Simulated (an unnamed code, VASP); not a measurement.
**Cross-check of WS2 between VASP and the unnamed code**

Aim: how closely do two programs agree when they are given the same cell, functional and k mesh? Of the first pair: The structure shown is the start of the unnamed-code relaxation below; VASP solves that cell, so the two are compared at the walk's first step.

Main program and level: unnamed code; plane waves, with VASP 6.6.1 beside it; PBEsol with D3(BJ).

### Step 1. Starting point

The cell holds 3 atoms: 2 S and 1 W. Cell: a = 3.184 Å, b = 3.184 Å, c = 18.119 Å, α = 90.0°, β = 90.0°, γ = 120.0°. It derives from WS2. As first built, before any earlier steps moved the atoms or strained the cell (in the runner's words): kind sheets cut from a layered crystal; sheets 1. Vacuum lies along c.

Structure file:

```cif
data_structure
_symmetry_space_group_name_H-M 'P 1'
_symmetry_Int_Tables_number 1
_cell_length_a 3.1835
_cell_length_b 3.1835
_cell_length_c 18.1189
_cell_angle_alpha 90.000
_cell_angle_beta 90.000
_cell_angle_gamma 120.000
_cell_volume 159.03
loop_
_atom_site_label
_atom_site_type_symbol
_atom_site_fract_x
_atom_site_fract_y
_atom_site_fract_z
_atom_site_occupancy
S1 S 0.33333 0.66667 0.58607 1
S2 S 0.33333 0.66667 0.41393 1
W3 W 0.00000 0.00000 0.50000 1
```

### Step 2. The unnamed code: relaxation, PBEsol with D3(BJ)

The unnamed code runs on its default PAW (the set named soft_2) files.

The two programs are compared at the cell with which this relaxation starts, whose forces are those of its first step.

File input.yaml:

```yaml
crystal:
  lattice:
    - [3.183516355, 0.0, 0.0]
    - [-1.591758178, 2.757006037, 0.0]
    - [0.0, 0.0, 18.1189236213]
  atoms:
    - { symbol: S, position: [0.333333333, 0.666666667, 0.586068127] }
    - { symbol: W, position: [0.0, 0.0, 0.5] }
    - { symbol: S, position: [0.333333333, 0.666666667, 0.413931873] }
kpoints:
  mp_grid: { grid: [12, 12, 1] }
scf:
  occupations: { method: fermi_dirac, width: 0.02 }
  n_extra_bands: 8
hamiltonian:
  xc: pbesol
  pseudopotentials: { kind: paw }
  dispersion: d3bj
output:
  forces: true
  write_potential: true
  volumetric_format: []
relax:
  f_tol: 0.03
  max_steps: 45
  cell: { fix: [c, alpha, beta] }
```

On the command line:

```
dft run input.yaml --threads 2 --pin off --max-ram 4096MiB --backend cpu --events-out ev --progress --plain --runs-dir out
```

Numbers of over 12 decimals in the logs are rounded to 6 here.

Log:

```text
scf.n_extra_bands = 8 over 13 filled bands (N_el = 26.0): the run solves 21 bands
Engine: dft, aarch64-unknown-linux-gnu
Pseudopotentials: kind: paw
Pseudopotential: S, paw, valence charge 6, recommended cutoff 420 eV (normal), S.paw
Pseudopotential: W, paw, valence charge 14, recommended cutoff 420 eV (normal), W.paw
Functional definition: PBEsol
  exchange = pbesol_x
  correlation = pbesol_c
Crystal: 3 atoms, lattice volume = 159.029 Å³
Basis set: ecut = 420 eV, 3121 PW (Γ), exchange–correlation on 48×48×250 points (8 copies of the dense FFT grid, shifted against one another)
Bands: 21, of which v1, the nominal top of the filled ones, is band 13 counted from 1 (12 counted from 0)
Symmetry: 12 space group operations
Space group: P-6m2 (ITA 187), of the structure as read, at distance tolerance 5.4e-5 Å
k-points: 19 of 144 (time reversal used)
Non-local potential: S, projectors of the file, l = 0: 2, l = 1: 2, l = 2: 2
Non-local potential: W, projectors of the file, l = 0: 3, l = 1: 2, l = 2: 2, l = 3: 1
PAW form: soft (Blöchl's): semilocal exchange-correlation on the pseudo side does not see the compensation charge
PAW frozen core: S, regenerated for the run's functional, and the local potential with it (the file was generated under x = pbe(κ = 0.804, μ = 0.219515), c = pbe(β = 0.066725))
PAW frozen core: W, regenerated for the run's functional, and the local potential with it (the file was generated under x = pbe(κ = 0.804, μ = 0.219515), c = pbe(β = 0.066725))
PAW one-centre angular grid: S, 110 points (default); XC on 64 Gauss nodes
PAW one-centre angular grid: W, 590 points (default); XC on 64 Gauss nodes
Initial density: superposition of atomic densities (neutral atoms: chi_scale 0, normalization atom), corrected by the library's trained network
Initial wavefunctions: pseudopotential atomic-orbital guess
Functional: x = pbesol(κ = 0.804, μ = 0.123457), c = pbesol(β = 0.046)
SCF iter   1: F=—  HF=-12029.780128 eV  |F-HF|=—  |Δ(HF+E_count)|=         —  Δρ=5.34e-3  dr2=1.04e-1  ethr=1.77e-3  ⟨swp⟩=9.4  Hψ=2759  notcnv=0
preconditioner: auto → none  [insulator: Δε(μ)=1.675 eV  Ē_g=10.752 eV  σ=0.020 eV  W_gap=1.00  n_scr=10 (ndim 8)  ℏωp=12.5 eV  f_vac=0.633  D(μ)=0.00/eV (n_scr^D=0)  ε∞_Penn≈2.3]
SCF iter   2: F=—  HF=-12029.823327 eV  |F-HF|=—  |Δ(HF+E_count)|=   4.32e-2  Δρ=7.61e-3  dr2=3.41e-1  ethr=4.01e-4  ⟨swp⟩=3.6  Hψ=884  notcnv=0  defer=68  recentre
SCF iter   3: F=—  HF=-12029.767740 eV  |F-HF|=—  |Δ(HF+E_count)|=   5.56e-2  Δρ=1.91e-3  dr2=4.17e-3  ethr=4.01e-4  ⟨swp⟩=3.0  Hψ=607  notcnv=0  defer=68
SCF iter   4: F=—  HF=-12029.771075 eV  |F-HF|=—  |Δ(HF+E_count)|=   3.34e-3  Δρ=4.22e-4  dr2=2.10e-4  ethr=1.60e-5  ⟨swp⟩=2.3  Hψ=753  notcnv=0  defer=67
SCF iter   5: F=—  HF=-12029.771198 eV  |F-HF|=—  |Δ(HF+E_count)|=   1.23e-4  Δρ=1.58e-4  dr2=1.87e-5  ethr=8.07e-7  ⟨swp⟩=2.2  Hψ=506  notcnv=0  defer=67
SCF iter   6: F=—  HF=-12029.771109 eV  |F-HF|=—  |Δ(HF+E_count)|=   8.91e-5  Δρ=3.51e-5  dr2=2.31e-6  ethr=7.19e-8  ⟨swp⟩=2.8  Hψ=704  notcnv=0  defer=67
SCF iter   7: F=—  HF=-12029.771108 eV  |F-HF|=—  |Δ(HF+E_count)|=   7.88e-7  Δρ=7.83e-6  dr2=1.17e-7  ethr=8.88e-9  ⟨swp⟩=3.1  Hψ=618  notcnv=0  defer=67
SCF iter   8: F=-12029.771108 eV  HF=-12029.771108 eV  |F-HF|=1.72e-9  |Δ(HF+E_count)|=   1.05e-8  Δρ=8.02e-7  dr2=1.17e-9  ethr=3.85e-10  ⟨swp⟩=11.7  Hψ=2632  notcnv=0
SCF 1 converged in 8 iterations: F = -12029.771108 eV  dr2 = 1.17e-9
  greatest PAW one-centre occupation: 1.000 electrons in one spin orbital (limit 2), on the W atom at site 1 (counted from 0), in its partial waves of l = 0
relax step   1: F+E_penalty+E_count = -12029.77110846 eV  Δ(F+E_penalty+E_count) = +0.000e0 eV  max|allowed force component| = 1.754e-1 eV/Å  Δτ_max = 0.0000 Å  P = -1.567 GPa  Ω = 159.029 Å³  fix = [c, alpha, beta]  reactions: c -0.562 GPa  (8 SCF iters, dr2 threshold 1.00e-7 eV, accepted)
[...]
relax step   2: F+E_penalty+E_count = -12029.78435943 eV  Δ(F+E_penalty+E_count) = -1.325e-2 eV  max|allowed force component| = 2.363e-1 eV/Å  Δτ_max = 0.0416 Å  P = +0.605 GPa  Ω = 148.684 Å³  energy of the carried Pulay correction = +5.600e-4 eV  fix = [c, alpha, beta]  reactions: c -0.827 GPa  (6 SCF iters, dr2 threshold 3.00e-7 eV, accepted)
[...]
relax step   3: F+E_penalty+E_count = -12029.80853983 eV  Δ(F+E_penalty+E_count) = -2.418e-2 eV  max|allowed force component| = 1.574e-2 eV/Å  Δτ_max = 0.0288 Å  P = -0.092 GPa  Ω = 153.350 Å³  energy of the carried Pulay correction = +3.028e-4 eV  fix = [c, alpha, beta]  reactions: c -0.063 GPa  (6 SCF iters, dr2 threshold 3.00e-7 eV, accepted)
[...]
relax step   4: F+E_penalty+E_count = -12029.80863458 eV  Δ(F+E_penalty+E_count) = -9.475e-5 eV  max|allowed force component| = 2.660e-3 eV/Å  Δτ_max = 0.0003 Å  P = -0.013 GPa  Ω = 153.111 Å³  energy of the carried Pulay correction = +3.158e-4 eV  fix = [c, alpha, beta]  reactions: c -0.020 GPa  (5 SCF iters, dr2 threshold 2.84e-8 eV, accepted)
[...]
relax step   5: F+E_penalty+E_count = -12029.80833619 eV  Δ(F+E_penalty+E_count) = +2.984e-4 eV  max|allowed force component| = 2.538e-3 eV/Å  Δτ_max = 0.0000 Å  P = -0.013 GPa  Ω = 153.111 Å³  fix = [c, alpha, beta]  reactions: c -0.020 GPa  stress off target by 9.93e-3 GPa on what of the cell is left free  SCF on the basis re-selected at this cell (its energy is not comparable with the rows above)  (6 SCF iters)
basis re-selected at this cell: Δ(F+E_penalty+E_count) = +2.984e-4 eV, ΔP = -0.000 GPa vs the last step (what re-selecting the basis moved, of the pressure what is left beyond the Pulay correction that the steps carried, after the strain that the cell walked since its last selection, with what the two solves' SCF thresholds leave and, on support functions, any second-order correction that the steps lacked; it is no m [...]
SCF converged after 6 iterations
Free energy (F): -12029.808336 eV
Harris-Foulkes:  -12029.808336 eV  (|F-HF|=0.00e0)
Internal energy: -12029.808336 eV  (E = F + TS)
E sigma→0 (E₀):  -12029.808336 eV
Fermi energy:    1.072757 eV
--- Per-component energies (eV) ---
  E_band       = -472.071383
  E_kinetic    = 667.940263
  E_local      = -14110.881368  (includes V_loc(G=0)·N_el)
  E_nonlocal   = 60.342289
  E_hartree    = 6731.686834
  E_xc         = -459.025940
  E_vxc        = -415.367186  (∫ρ·V_xc dr)
  E_paw        = -9604.589818  (= ΣΔE_a)
  E_vpaw       = -137.478926  (= ΣTr[D̂ρ^β])
  E_aug_tail   = -0.000064  (compensation charges beyond the density's cutoff)
  E_ewald      = 4685.132520
  E_disp       = -0.758743  (pairwise vdW)
  E_core_change = 0.345691  (= ΣΔE_core)
  E_smearing   = -0.000000  (= −TS)
  E_closure    = -0.000000  (closes the sum)
  Σ components = -12029.808336   (vs F -12029.808336, Δ=0.00e0)
--- Forces (eV/Å), atoms counted from 1 ---
  atom   1  S      0.00000000    -0.00000000    -0.00253794
  atom   2  W      0.00000000     0.00000000    -0.00000000
  atom   3  S      0.00000000    -0.00000000     0.00253794
  max |Σ_I F_I| component: 2.30e-17 eV/Å
--- Stress (GPa, compression-positive) ---
       -0.009930       0.000000       0.000000
        0.000000      -0.009930       0.000000
        0.000000       0.000000      -0.020037
  P = ⅓ Tr σ = -0.0133 GPa (-0.133 kbar)
--- Band table (eV; the first three rows and the last of 19) ---
  k-point 0: bands = [... 9 lower, -2.1754, -1.4297, -1.4297, -0.1247, 3.1346, 3.1346, 3.2936, 3.2936, ... 4 higher]
  k-point 1: bands = [... 9 lower, -2.5409, -1.6247, -1.2823, -0.1651, 2.9620, 3.0203, 3.1801, 3.3619, ... 4 higher]
  k-point 2: bands = [... 9 lower, -2.2713, -2.0761, -1.3158, -0.3906, 2.4661, 2.9384, 3.0208, 3.8756, ... 4 higher]
  k-point 18: bands = [... 9 lower, -3.8211, -3.2705, -2.3673, 0.0892, 2.1251, 3.3424, 4.2903, 5.9708, ... 4 higher]
--- Relaxed structure (4 steps of the walk, 4 accepted, 1 SCFs on fresh bases) ---
  F+E_penalty+E_count = -12029.80833619 eV   max|allowed force component| = 2.538e-3 eV/Å   (the final SCF, on the basis selected at the relaxed cell)
  cell:  # Å, volume = 153.1108 Å³
    - [3.123715, 2.8325256937027397e-10, 0]
    - [-1.561858, 2.705217, 0]
    - [0, 0, 18.1189236213]
  atoms:
    - { symbol: S, position: [0.333333, 0.666667, 0.586791] }
    - { symbol: W, position: [0, -4.111937127858367e-17, 0.500000] }
    - { symbol: S, position: [0.333333, 0.666667, 0.413209] }
```

The job ended after 10 s (2 threads of Arm Neoverse V2, shared host; peak memory 0.4 GiB).

### Step 3. VASP: single point, PBEsol with D3(BJ), start cell, pair 1

The same cell, functional, mesh and smearing now go to VASP, with its own data sets.

Lines of VASP's logs that name or quote its potential files are left out.

File INCAR:

```
SYSTEM = WS2
PREC = Accurate
ENCUT = 520
EDIFF = 1E-06
NELM = 120
ISMEAR = -1
SIGMA = 0.02
LREAL = .FALSE.
ALGO = Normal
GGA = PS
IVDW = 12
NBANDS = 15
LASPH = .TRUE.
LORBIT = 11
LWAVE = .FALSE.
LCHARG = .FALSE.
ISIF = 2
GGA_COMPAT = .FALSE.
EFERMI = MIDGAP
```

File POSCAR:

```
WS2
1.0
    3.1835160000      0.0000000000      0.0000000000
   -1.5917580000      2.7570060000      0.0000000000
    0.0000000000      0.0000000000     18.1189240000
S W
2 1
Direct
    0.3333333333      0.6666666667      0.5860681352
    0.3333333333      0.6666666667      0.4139318648
    0.0000000000      0.0000000000      0.5000000000
```

File KPOINTS:

```
Automatic mesh
0
Gamma
12 12 1
0 0 0
```

Potentials, in the order of the species: S and W (PBE family, release 64).

On the command line:

```
mpirun -np 1 vasp_std
```

Log:

```text
[banner, memory and clock lines left out]
running    1 mpi-ranks, on    1 nodes
 distrk:  each k-point on    1 cores,    1 groups
 distr:  one band on    1 cores,    1 groups

 POSCAR found type information on POSCAR S W
 POSCAR found :  2 types and       3 ions
|                                                                             |
|               ----> ADVICE to this user running VASP <----                  |
|                                                                             |
|     You enforced a specific xc type in the INCAR file but a different       |
|     [... a line on the potential file left out ...]
|     I HOPE YOU KNOW WHAT YOU ARE DOING!                                     |
|                                                                             |

 LDA part: xc-table for (Slater+PW92), standard interpolation
 POSCAR, INCAR and KPOINTS ok, starting setup
 FFT: planning ... GRIDC
 FFT: planning ... GRID_SOFT
 FFT: planning ... GRID
 WAVECAR not read
 entering main loop
       N       E                     dE             d eps       ncg     rms          rms(c)
DAV:   1     0.122853956334E+03    0.12285E+03   -0.64807E+03   570   0.913E+02
DAV:   2    -0.132131604775E+02   -0.13607E+03   -0.12781E+03   896   0.187E+02
DAV:   3    -0.264232481561E+02   -0.13210E+02   -0.13065E+02   802   0.661E+01
DAV:   4    -0.266810260936E+02   -0.25778E+00   -0.25713E+00   705   0.109E+01
DAV:   5    -0.266879148318E+02   -0.68887E-02   -0.68874E-02   826   0.165E+00    0.282E+01
DAV:   6    -0.255128380372E+02    0.11751E+01   -0.31605E+00   876   0.127E+01    0.122E+01
DAV:   7    -0.253644582235E+02    0.14838E+00   -0.10145E+00   703   0.805E+00    0.598E+00
DAV:   8    -0.252940267588E+02    0.70431E-01   -0.14786E-01   766   0.330E+00    0.887E-01
DAV:   9    -0.252924724330E+02    0.15543E-02   -0.25952E-02   801   0.111E+00    0.433E-01
DAV:  10    -0.252909791989E+02    0.14932E-02   -0.64142E-03   773   0.563E-01    0.193E-01
DAV:  11    -0.252909523696E+02    0.26829E-04   -0.51064E-04   759   0.185E-01    0.747E-02
DAV:  12    -0.252907734037E+02    0.17897E-03   -0.37442E-04   780   0.118E-01    0.399E-02
DAV:  13    -0.252908029362E+02   -0.29532E-04   -0.33105E-05   752   0.422E-02    0.246E-02
DAV:  14    -0.252909596750E+02   -0.15674E-03   -0.38488E-05   703   0.320E-02    0.257E-02
DAV:  15    -0.252909816236E+02   -0.21949E-04   -0.81086E-06   738   0.161E-02    0.611E-03
DAV:  16    -0.252910034363E+02   -0.21813E-04   -0.10566E-05   689   0.128E-02    0.898E-03
DAV:  17    -0.252910055825E+02   -0.21462E-05   -0.86457E-07   704   0.453E-03    0.228E-03
DAV:  18    -0.252910387361E+02   -0.33154E-04   -0.17272E-06   651   0.501E-03    0.279E-03
DAV:  19    -0.252910475475E+02   -0.88114E-05   -0.20531E-07   643   0.221E-03    0.122E-03
DAV:  20    -0.252910606047E+02   -0.13057E-04   -0.10491E-06   557   0.318E-03    0.140E-03
DAV:  21    -0.252910617732E+02   -0.11685E-05   -0.67236E-08   607   0.120E-03    0.480E-04
DAV:  22    -0.252910624795E+02   -0.70634E-06   -0.34814E-08   495   0.591E-04
   1 F= -.26022265E+02 E0= -.26022265E+02  d E =-.114490E-20
```

[end of part 1 of 2]

[Lines on the potential files, build, host, timing and source positions are cut from VASP's logs without a mark.]

[Logs are printed without paths, hosts, clocks, repeated set-up lines and the standing remarks that a program may print on its own settings, such as how far it seeks lower states.]

[Hosts, paths, dates, database ids (printed as entryN), source tags and the programs' standing remarks are cut or masked in the printed files.]

[VASP runs that did not converge can be left out without a line of their own.]
